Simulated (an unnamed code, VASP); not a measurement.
# Cross-check of GaP between VASP and the unnamed code

Wanted: the spread between two codes on one cell, functional and k mesh. The cell is taken from a series of runs on this material, whose earlier steps may have relaxed, scaled, displaced or heated it; both programs get it as it stands.

Method: plane waves, with VASP 6.6.1 beside it; LDA, in the unnamed code.

## Step 1: Set-up

It takes space group P6_3mc (No. 186, hexagonal). The conventional cell has a = 3.805 Å, b = 3.805 Å, c = 6.267 Å, α = 90.00°, β = 90.00°, γ = 120.00°. Nearest to Ga lie 4 P at 2.33 to 2.34 Å. P has 4 Ga at 2.33 to 2.34 Å nearest. Farther neighbours are not listed.

## Step 2: VASP: zone-centre phonons, LDA

Second derivatives magnify differences that forces hide, and they need a tight electronic threshold.

Lines of VASP's logs that name or quote its potential files are left out.

File INCAR:

```
SYSTEM = GaP
PREC = Accurate
ENCUT = 500
EDIFF = 1E-08
NELM = 120
ISMEAR = 0
SIGMA = 0.01
LREAL = .FALSE.
ALGO = Normal
GGA = CA
NBANDS = 24
LORBIT = 11
LWAVE = .FALSE.
LCHARG = .FALSE.
ISIF = 2
IBRION = 8
LASPH = .TRUE.
GGA_COMPAT = .FALSE.
EFERMI = MIDGAP
KPAR = 2
```

File POSCAR:

```
GaP
1.0
    3.8051010156      0.0000000000      0.0000000000
   -1.9025505078      3.2953141434      0.0000000000
    0.0000000000      0.0000000000      6.2669419663
Ga P
2 2
Direct
    0.6666666667      0.3333333333      0.4999495087
    0.3333333333      0.6666666667      0.9999495087
    0.6666666667      0.3333333333      0.8740504913
    0.3333333333      0.6666666667      0.3740504913
```

File KPOINTS:

```
Automatic mesh
0
Gamma
6 6 2
0 0 0
```

PAW data sets: Ga_d and P (LDA family, release 64).

Started as:

```
> mpirun -np 2 vasp_std
```

Numbers of over 12 decimals in the logs are rounded to 6 here.

What it wrote:

```text
[banner, memory and clock lines left out]
running    2 mpi-ranks, on    1 nodes
 distrk:  each k-point on    1 cores,    2 groups
 distr:  one band on    1 cores,    1 groups

 POSCAR found type information on POSCAR GaP
 POSCAR found :  2 types and       4 ions
 LDA part: xc-table for (Slater(with rela. corr.)+CA(PZ))
 , standard interpolation
 POSCAR, INCAR and KPOINTS ok, starting setup
 FFT: planning ... GRIDC
 FFT: planning ... GRID_SOFT
 FFT: planning ... GRID
 WAVECAR not read
 entering main loop
       N       E                     dE             d eps       ncg     rms          rms(c)
DAV:   1     0.243151878197E+03    0.24315E+03   -0.17553E+04   680   0.222E+03
DAV:   2     0.454029547076E+01   -0.23861E+03   -0.23229E+03   760   0.479E+02
DAV:   3    -0.208036926644E+02   -0.25344E+02   -0.25234E+02   848   0.123E+02
DAV:   4    -0.215244137579E+02   -0.72072E+00   -0.72023E+00   864   0.227E+01
DAV:   5    -0.215407163850E+02   -0.16303E-01   -0.16301E-01   904   0.301E+00    0.636E+00
DAV:   6    -0.209748672947E+02    0.56585E+00   -0.99328E-01   952   0.142E+01    0.386E+00
DAV:   7    -0.208760282653E+02    0.98839E-01   -0.42412E-01   784   0.350E+00    0.139E+00
DAV:   8    -0.208690581426E+02    0.69701E-02   -0.68366E-02   872   0.338E+00    0.237E-01
DAV:   9    -0.208684630854E+02    0.59506E-03   -0.92153E-03   824   0.179E+00    0.807E-02
DAV:  10    -0.208684080993E+02    0.54986E-04   -0.10357E-03   960   0.397E-01    0.303E-02
DAV:  11    -0.208684386430E+02   -0.30544E-04   -0.17413E-04  1056   0.134E-01    0.250E-02
DAV:  12    -0.208684319159E+02    0.67271E-05   -0.26158E-05   856   0.528E-02    0.206E-02
DAV:  13    -0.208684317770E+02    0.13887E-06   -0.14152E-06  1072   0.993E-03    0.280E-02
DAV:  14    -0.208684292330E+02    0.25440E-05   -0.14678E-05   904   0.337E-02    0.121E-02
DAV:  15    -0.208684291640E+02    0.68976E-07   -0.13718E-06   776   0.881E-03    0.511E-03
DAV:  16    -0.208684291680E+02   -0.39890E-08   -0.39785E-08   832   0.151E-03
   1 F= -.20868429E+02 E0= -.20868429E+02  d E =0.000000E+00
 Linear response reoptimize wavefunctions to high precision
DAV:   1    -0.208684291607E+02    0.73687E-08   -0.27469E-08   656   0.848E-04
DAV:   2    -0.208684291608E+02   -0.18554E-09   -0.16677E-09   448   0.276E-04
DAV:   3    -0.208684291609E+02   -0.69122E-10   -0.26219E-10   440   0.148E-04
 Linear response DOF=           4
 Linear response progress:
  Degree of freedom:   1/  4
       N       E                     dE             d eps       ncg     rms          rms(c)
RMM:   1    -0.167434550558E+00   -0.16743E+00    0.12579E-01  2504   0.760E+00
RMM:   2    -0.167138476833E+00    0.29607E-03   -0.51501E-02  3487   0.130E+00    0.549E-02
RMM:   3    -0.165984229529E+00    0.11542E-02   -0.56267E-03  3795   0.363E-01    0.490E-02
RMM:   4    -0.165763287092E+00    0.22094E-03   -0.21385E-04  3932   0.114E-01    0.249E-02
RMM:   5    -0.165717899495E+00    0.45388E-04   -0.51986E-05  3999   0.414E-02    0.200E-03
RMM:   6    -0.165674860011E+00    0.43039E-04    0.41177E-04  3984   0.165E-02    0.129E-03
RMM:   7    -0.165708392100E+00   -0.33532E-04    0.61354E-05  4027   0.702E-03    0.300E-04
RMM:   8    -0.165704271462E+00    0.41206E-05    0.10185E-04  4038   0.330E-03    0.577E-05
RMM:   9    -0.165709246034E+00   -0.49746E-05    0.52465E-05  4028   0.158E-03    0.229E-05
RMM:  10    -0.165709885722E+00   -0.63969E-06    0.45358E-05  4081   0.802E-04    0.116E-05
RMM:  11    -0.165712359546E+00   -0.24738E-05    0.20460E-05  3933   0.408E-04    0.534E-06
RMM:  12    -0.165713824839E+00   -0.14653E-05    0.57586E-06  4138   0.219E-04    0.455E-06
RMM:  13    -0.165713878731E+00   -0.53893E-07    0.51004E-06  3998   0.116E-04    0.250E-06
RMM:  14    -0.165713993847E+00   -0.11512E-06    0.38378E-06  3970   0.653E-05    0.535E-07
RMM:  15    -0.165714195871E+00   -0.20202E-06    0.18432E-06  3894   0.371E-05    0.862E-07
RMM:  16    -0.165714252892E+00   -0.57021E-07    0.12636E-06  3349   0.216E-05    0.812E-07
RMM:  17    -0.165714308954E+00   -0.56063E-07    0.70413E-07  3003   0.136E-05    0.102E-06
RMM:  18    -0.165714343484E+00   -0.34530E-07    0.35496E-07  3089   0.900E-06    0.857E-07
 first order change of Fermi-energy   0.52408E+00
 force on displaced ion       1 direction 1 : -10.199   0.001  -0.000
 Linear response progress:
  Degree of freedom:   2/  4
       N       E                     dE             d eps       ncg     rms          rms(c)
RMM:   1    -0.175542834020E+00   -0.17554E+00    0.13049E-01   890   0.756E+00
RMM:   2    -0.173245932454E+00    0.22969E-02   -0.30364E-02  1210   0.121E+00    0.783E-02
RMM:   3    -0.173944515173E+00   -0.69858E-03   -0.87660E-03  1297   0.378E-01    0.576E-02
RMM:   4    -0.173403644415E+00    0.54087E-03   -0.79949E-04  1330   0.135E-01    0.191E-02
RMM:   5    -0.173391904623E+00    0.11740E-04   -0.46655E-04  1373   0.468E-02    0.662E-03
RMM:   6    -0.173349689854E+00    0.42215E-04   -0.12235E-04  1278   0.196E-02    0.215E-03
RMM:   7    -0.173306105240E+00    0.43585E-04    0.33532E-04  1270   0.874E-03    0.126E-03
RMM:   8    -0.173323914737E+00   -0.17809E-04    0.17475E-04  1345   0.369E-03    0.338E-04
RMM:   9    -0.173333717033E+00   -0.98023E-05    0.80028E-05  1311   0.152E-03    0.155E-04
RMM:  10    -0.173339465896E+00   -0.57489E-05    0.21971E-05  1307   0.693E-04    0.409E-05
RMM:  11    -0.173336854785E+00    0.26111E-05    0.46439E-05  1370   0.301E-04    0.161E-05
RMM:  12    -0.173339254882E+00   -0.24001E-05    0.22313E-05  1342   0.133E-04    0.991E-06
RMM:  13    -0.173341022999E+00   -0.17681E-05    0.45839E-06  1371   0.624E-05    0.309E-06
RMM:  14    -0.173341376519E+00   -0.35352E-06    0.11036E-06  1280   0.311E-05    0.431E-06
RMM:  15    -0.173341366310E+00    0.10209E-07    0.11896E-06  1434   0.163E-05    0.891E-07
RMM:  16    -0.173341425678E+00   -0.59368E-07    0.62164E-07  1219   0.101E-05    0.135E-06
RMM:  17    -0.173341436101E+00   -0.10422E-07    0.50728E-07  1093   0.646E-06    0.543E-07
RMM:  18    -0.173341458017E+00   -0.21916E-07    0.28191E-07   975   0.523E-06    0.166E-07
RMM:  19    -0.173341465759E+00   -0.77419E-08    0.20348E-07   833   0.455E-06    0.132E-07
RMM:  20    -0.173341472526E+00   -0.67678E-08    0.13488E-07   793   0.428E-06    0.360E-08
 first order change of Fermi-energy   0.96158E+00
 force on displaced ion       1 direction 3 :   0.000  -0.000 -12.333
 Linear response progress:
  Degree of freedom:   3/  4
       N       E                     dE             d eps       ncg     rms          rms(c)
RMM:   1    -0.522317526510E-01   -0.52232E-01    0.11444E-03  4232   0.149E+00
RMM:   2    -0.478368635950E-01    0.43949E-02   -0.71133E-03  3331   0.488E-01    0.122E-01
RMM:   3    -0.479996783160E-01   -0.16281E-03   -0.67960E-04  3734   0.153E-01    0.582E-02
RMM:   4    -0.482292458391E-01   -0.22957E-03   -0.21797E-05  3651   0.620E-02    0.134E-02
RMM:   5    -0.482771241523E-01   -0.47878E-04    0.12954E-05  3890   0.231E-02    0.733E-03
RMM:   6    -0.482549152492E-01    0.22209E-04    0.35617E-06  3744   0.815E-03    0.368E-03
RMM:   7    -0.482589568311E-01   -0.40416E-05    0.10203E-08  3848   0.252E-03    0.241E-03
RMM:   8    -0.482573605909E-01    0.15962E-05   -0.29194E-06  3717   0.113E-03    0.155E-04
RMM:   9    -0.482564814234E-01    0.87917E-06    0.13105E-07  3907   0.372E-04    0.421E-05
RMM:  10    -0.482560213285E-01    0.46009E-06    0.11658E-06  3736   0.143E-04    0.260E-05
RMM:  11    -0.482561344960E-01   -0.11317E-06   -0.24901E-07  3909   0.584E-05    0.137E-05
RMM:  12    -0.482561546141E-01   -0.20118E-07   -0.54458E-09  3809   0.270E-05    0.124E-06
RMM:  13    -0.482561476606E-01    0.69535E-08   -0.13735E-08  3878   0.112E-05    0.181E-06
 first order change of Fermi-energy   0.38341E+00
 force on displaced ion       3 direction 1 : -10.534  -0.005  -0.002
 Linear response progress:
  Degree of freedom:   4/  4
       N       E                     dE             d eps       ncg     rms          rms(c)
RMM:   1    -0.669016818531E-01   -0.66902E-01    0.17374E-03  1735   0.169E+00
RMM:   2    -0.597704132772E-01    0.71313E-02   -0.95071E-03  1141   0.750E-01    0.116E-01
RMM:   3    -0.597529670475E-01    0.17446E-04   -0.70492E-04  1154   0.314E-01    0.558E-02
RMM:   4    -0.598712620708E-01   -0.11830E-03    0.38474E-05  1285   0.121E-01    0.183E-02
RMM:   5    -0.599625703929E-01   -0.91308E-04   -0.16431E-04  1338   0.408E-02    0.805E-03
RMM:   6    -0.599449629901E-01    0.17607E-04    0.50431E-05  1363   0.139E-02    0.485E-03
RMM:   7    -0.599608010188E-01   -0.15838E-04   -0.85512E-05  1245   0.685E-03    0.531E-04
RMM:   8    -0.599557445578E-01    0.50565E-05   -0.21110E-05  1194   0.336E-03    0.421E-04
RMM:   9    -0.599560908079E-01   -0.34625E-06   -0.21459E-05  1327   0.137E-03    0.664E-05
RMM:  10    -0.599540621775E-01    0.20286E-05   -0.35349E-06  1267   0.562E-04    0.427E-05
RMM:  11    -0.599540964878E-01   -0.34310E-07   -0.36633E-06  1335   0.243E-04    0.108E-05
RMM:  12    -0.599537989000E-01    0.29759E-06   -0.77841E-07  1367   0.866E-05    0.308E-06
RMM:  13    -0.599537911453E-01    0.77547E-08   -0.60623E-07  1316   0.362E-05    0.129E-06
RMM:  14    -0.599537458554E-01    0.45290E-07   -0.16846E-07  1271   0.181E-05    0.508E-07
RMM:  15    -0.599537441676E-01    0.16878E-08   -0.11371E-07  1185   0.785E-06    0.188E-07
RMM:  16    -0.599537367308E-01    0.74369E-08   -0.35371E-08   945   0.488E-06    0.729E-08
 first order change of Fermi-energy  -0.96155E+00
 force on displaced ion       3 direction 3 :  -0.000  -0.000 -13.126
 Linear response finished
```

Parts of OUTCAR (step 2):

```text
ion  position               nearest neighbor table
   1  0.667  0.333  0.500-   4 2.33   4 2.33   4 2.33   3 2.34
   2  0.333  0.667  1.000-   3 2.33   3 2.33   3 2.33   4 2.34
   3  0.667  0.333  0.874-   2 2.33   2 2.33   2 2.33   1 2.34
   4  0.333  0.667  0.374-   1 2.33   1 2.33   1 2.33   2 2.34

  LATTYP: Found a hexagonal cell.
 ALAT       =     3.8051010156
 C/A-ratio  =     1.6469843877

 Subroutine GETGRP returns: Found 12 space group operations
 (whereof  6 operations were pure point group operations)

The static configuration has the point symmetry C_3v.
 The point group associated with its full space group is C_6v.

 Found     14 irreducible k-points:

   k-points           NKPTS =     14   k-points in BZ     NKDIM =     14   number of bands    NBANDS=     24

   dimension x,y,z NGX =    28 NGY =   28 NGZ =   48
   dimension x,y,z NGXF=    56 NGYF=   56 NGZF=   96

   ENCUT  =  500.0 eV  36.75 Ry    6.06 a.u.   6.94  6.94 11.43*2*pi/ulx,y,z

   NELECT =      36.0000    total number of electrons

 k-points in reciprocal lattice and weights: Automatic mesh
   0.00000000  0.00000000  0.00000000       0.014
   0.16666667 -0.00000000  0.00000000       0.083
   0.33333333 -0.00000000  0.00000000       0.083
   0.50000000  0.00000000  0.00000000       0.042
   0.16666667  0.16666667  0.00000000       0.083
   0.33333333  0.16666667  0.00000000       0.167
   0.33333333  0.33333333  0.00000000       0.028
   0.00000000  0.00000000  0.50000000       0.014
   0.16666667 -0.00000000  0.50000000       0.083
[...]
0.33333333  0.16666667  0.50000000       0.167
   0.33333333  0.33333333  0.50000000       0.028

 average (electrostatic) potential at core
       1 -66.2957       2 -66.2957       3 -84.3336       4 -84.3336

  Total       -0.1069758     -0.1069758     -0.1263352      0.0000000      0.0000000     -0.0000000
  in kB       -2.1811088     -2.1811088     -2.5758253      0.0000000      0.0000000     -0.0000000
  external PRESSURE =      -2.3126809 kB  Pullay stress =       0.0000000 kB

  energy-cutoff  :      500.00
  volume of cell :       78.58
      direct lattice vectors                 reciprocal lattice vectors
     3.805101016  0.000000000  0.000000000     0.262805112  0.151730602  0.000000000
    -1.902550508  3.295314143  0.000000000     0.000000000  0.303461205  0.000000000
     0.000000000  0.000000000  6.266941966     0.000000000  0.000000000  0.159567458

 POSITION                                       TOTAL-FORCE (eV/Angst)
 -----------------------------------------------------------------------------------
      1.90255      1.09844      3.13315        -0.000000     -0.000000      0.000989
     -0.00000      2.19688      6.26663         0.000000      0.000000      0.000989
      1.90255      1.09844      5.47762        -0.000000     -0.000000     -0.000989
     -0.00000      2.19688      2.34415         0.000000      0.000000     -0.000989
 -----------------------------------------------------------------------------------
    total drift:                                0.000000      0.000000     -0.000084

 Eigenvectors and eigenvalues of the dynamical matrix
 ----------------------------------------------------

   1 f  =   11.292284 THz    70.951515 2PiTHz  376.670062 cm-1    46.701115 meV
             X         Y         Z           dx          dy          dz
      1.902551  1.098438  3.133155     0.000000    0.000000   -0.113367
     -0.000000  2.196876  6.266626     0.000000    0.000000    0.113367
      1.902551  1.098438  5.477624    -0.000000   -0.000000    0.697960
     -0.000000  2.196876  2.344153    -0.000000   -0.000000   -0.697960

   2 f  =   10.982209 THz    69.003254 2PiTHz  366.327060 cm-1    45.418746 meV
             X         Y         Z           dx          dy          dz
      1.902551  1.098438  3.133155     0.392316   -0.000000   -0.000000
     -0.000000  2.196876  6.266626     0.392316   -0.000000   -0.000000
      1.902551  1.098438  5.477624    -0.588293    0.000001    0.000000
     -0.000000  2.196876  2.344153    -0.588293    0.000001    0.000000

   3 f  =   10.982209 THz    69.003254 2PiTHz  366.327060 cm-1    45.418746 meV
             X         Y         Z           dx          dy          dz
      1.902551  1.098438  3.133155     0.000000    0.392316   -0.000000
     -0.000000  2.196876  6.266626     0.000000    0.392316   -0.000000
      1.902551  1.098438  5.477624    -0.000001   -0.588293    0.000000
     -0.000000  2.196876  2.344153    -0.000001   -0.588293    0.000000

   4 f  =   10.853241 THz    68.192923 2PiTHz  362.025145 cm-1    44.885377 meV
             X         Y         Z           dx          dy          dz
      1.902551  1.098438  3.133155    -0.000000   -0.000000   -0.391631
     -0.000000  2.196876  6.266626    -0.000000   -0.000000   -0.391631
      1.902551  1.098438  5.477624     0.000000    0.000000    0.588749
     -0.000000  2.196876  2.344153     0.000000    0.000000    0.588749

   5 f  =   10.593113 THz    66.558490 2PiTHz  353.348203 cm-1    43.809574 meV
             X         Y         Z           dx          dy          dz
      1.902551  1.098438  3.133155    -0.370541    0.000003   -0.000000
     -0.000000  2.196876  6.266626     0.370541   -0.000003   -0.000000
      1.902551  1.098438  5.477624    -0.602245    0.000005    0.000000
     -0.000000  2.196876  2.344153     0.602245   -0.000005    0.000000

   6 f  =   10.593113 THz    66.558490 2PiTHz  353.348203 cm-1    43.809574 meV
             X         Y         Z           dx          dy          dz
      1.902551  1.098438  3.133155    -0.000003   -0.370541   -0.000000
     -0.000000  2.196876  6.266626     0.000003    0.370541   -0.000000
      1.902551  1.098438  5.477624    -0.000005   -0.602245    0.000000
     -0.000000  2.196876  2.344153     0.000005    0.602245    0.000000

   7 f  =    6.949481 THz    43.664877 2PiTHz  231.809736 cm-1    28.740731 meV
             X         Y         Z           dx          dy          dz
      1.902551  1.098438  3.133155    -0.000000   -0.000000    0.697960
     -0.000000  2.196876  6.266626     0.000000   -0.000000   -0.697960
      1.902551  1.098438  5.477624    -0.000000   -0.000000    0.113367
     -0.000000  2.196876  2.344153     0.000000   -0.000000   -0.113367

   8 f  =    2.215758 THz    13.922017 2PiTHz   73.909725 cm-1     9.163634 meV
             X         Y         Z           dx          dy          dz
      1.902551  1.098438  3.133155    -0.602245   -0.000060   -0.000000
     -0.000000  2.196876  6.266626     0.602245    0.000060    0.000000
      1.902551  1.098438  5.477624     0.370541    0.000037   -0.000000
     -0.000000  2.196876  2.344153    -0.370541   -0.000037    0.000000

   9 f  =    2.215758 THz    13.922017 2PiTHz   73.909725 cm-1     9.163634 meV
             X         Y         Z           dx          dy          dz
      1.902551  1.098438  3.133155    -0.000060    0.602245   -0.000000
     -0.000000  2.196876  6.266626     0.000060   -0.602245   -0.000000
      1.902551  1.098438  5.477624     0.000037   -0.370541    0.000000
     -0.000000  2.196876  2.344153    -0.000037    0.370541   -0.000000

  10 f/i=    0.002701 THz     0.016968 2PiTHz    0.090082 cm-1     0.011169 meV
             X         Y         Z           dx          dy          dz
      1.902551  1.098438  3.133155     0.454602   -0.373397    0.000000
     -0.000000  2.196876  6.266626     0.454602   -0.373397    0.000000
      1.902551  1.098438  5.477624     0.303161   -0.249008    0.000000
     -0.000000  2.196876  2.344153     0.303161   -0.249008    0.000000

  11 f/i=    0.002701 THz     0.016968 2PiTHz    0.090082 cm-1     0.011169 meV
             X         Y         Z           dx          dy          dz
      1.902551  1.098438  3.133155    -0.373397   -0.454602    0.000000
     -0.000000  2.196876  6.266626    -0.373397   -0.454602    0.000000
      1.902551  1.098438  5.477624    -0.249008   -0.303161    0.000000
     -0.000000  2.196876  2.344153    -0.249008   -0.303161    0.000000

  12 f/i=    0.009962 THz     0.062593 2PiTHz    0.332295 cm-1     0.041199 meV
             X         Y         Z           dx          dy          dz
      1.902551  1.098438  3.133155     0.000000    0.000000    0.588749
     -0.000000  2.196876  6.266626     0.000000    0.000000    0.588749
      1.902551  1.098438  5.477624     0.000000    0.000000    0.391631
     -0.000000  2.196876  2.344153     0.000000    0.000000    0.391631

 ELASTIC MODULI CONTR FROM IONIC RELAXATION (kBar)
 Direction    XX          YY          ZZ          XY          YZ          ZX
 --------------------------------------------------------------------------------
 XX        -296.2863    109.9575    171.6493     -0.0000      0.0000     -0.0000
 YY         109.9575   -296.2863    171.6493      0.0000     -0.0000      0.0000
 ZZ         171.6493    171.6493   -316.2525     -0.0000     -0.0000      0.0000
 XY          -0.0000      0.0000     -0.0000   -203.1219      0.0000      0.0000
 YZ           0.0000     -0.0000     -0.0000      0.0000    -92.8149     -0.0000
 ZX          -0.0000      0.0000      0.0000     -0.0000     -0.0000   -114.3229
 --------------------------------------------------------------------------------
```

(Continued in part 2 of 2.)

[Lines on the potential files, build, host, timing and source positions are cut from VASP's logs without a mark.]

[Logs are printed without paths, hosts, clocks, repeated set-up lines and the standing remarks that a program may print on its own settings, such as how far it seeks lower states.]

[Hosts, paths, dates, database ids (printed as entryN), source tags and the programs' standing remarks are cut or masked in the printed files.]

[VASP runs that did not converge can be left out without a line of their own.]
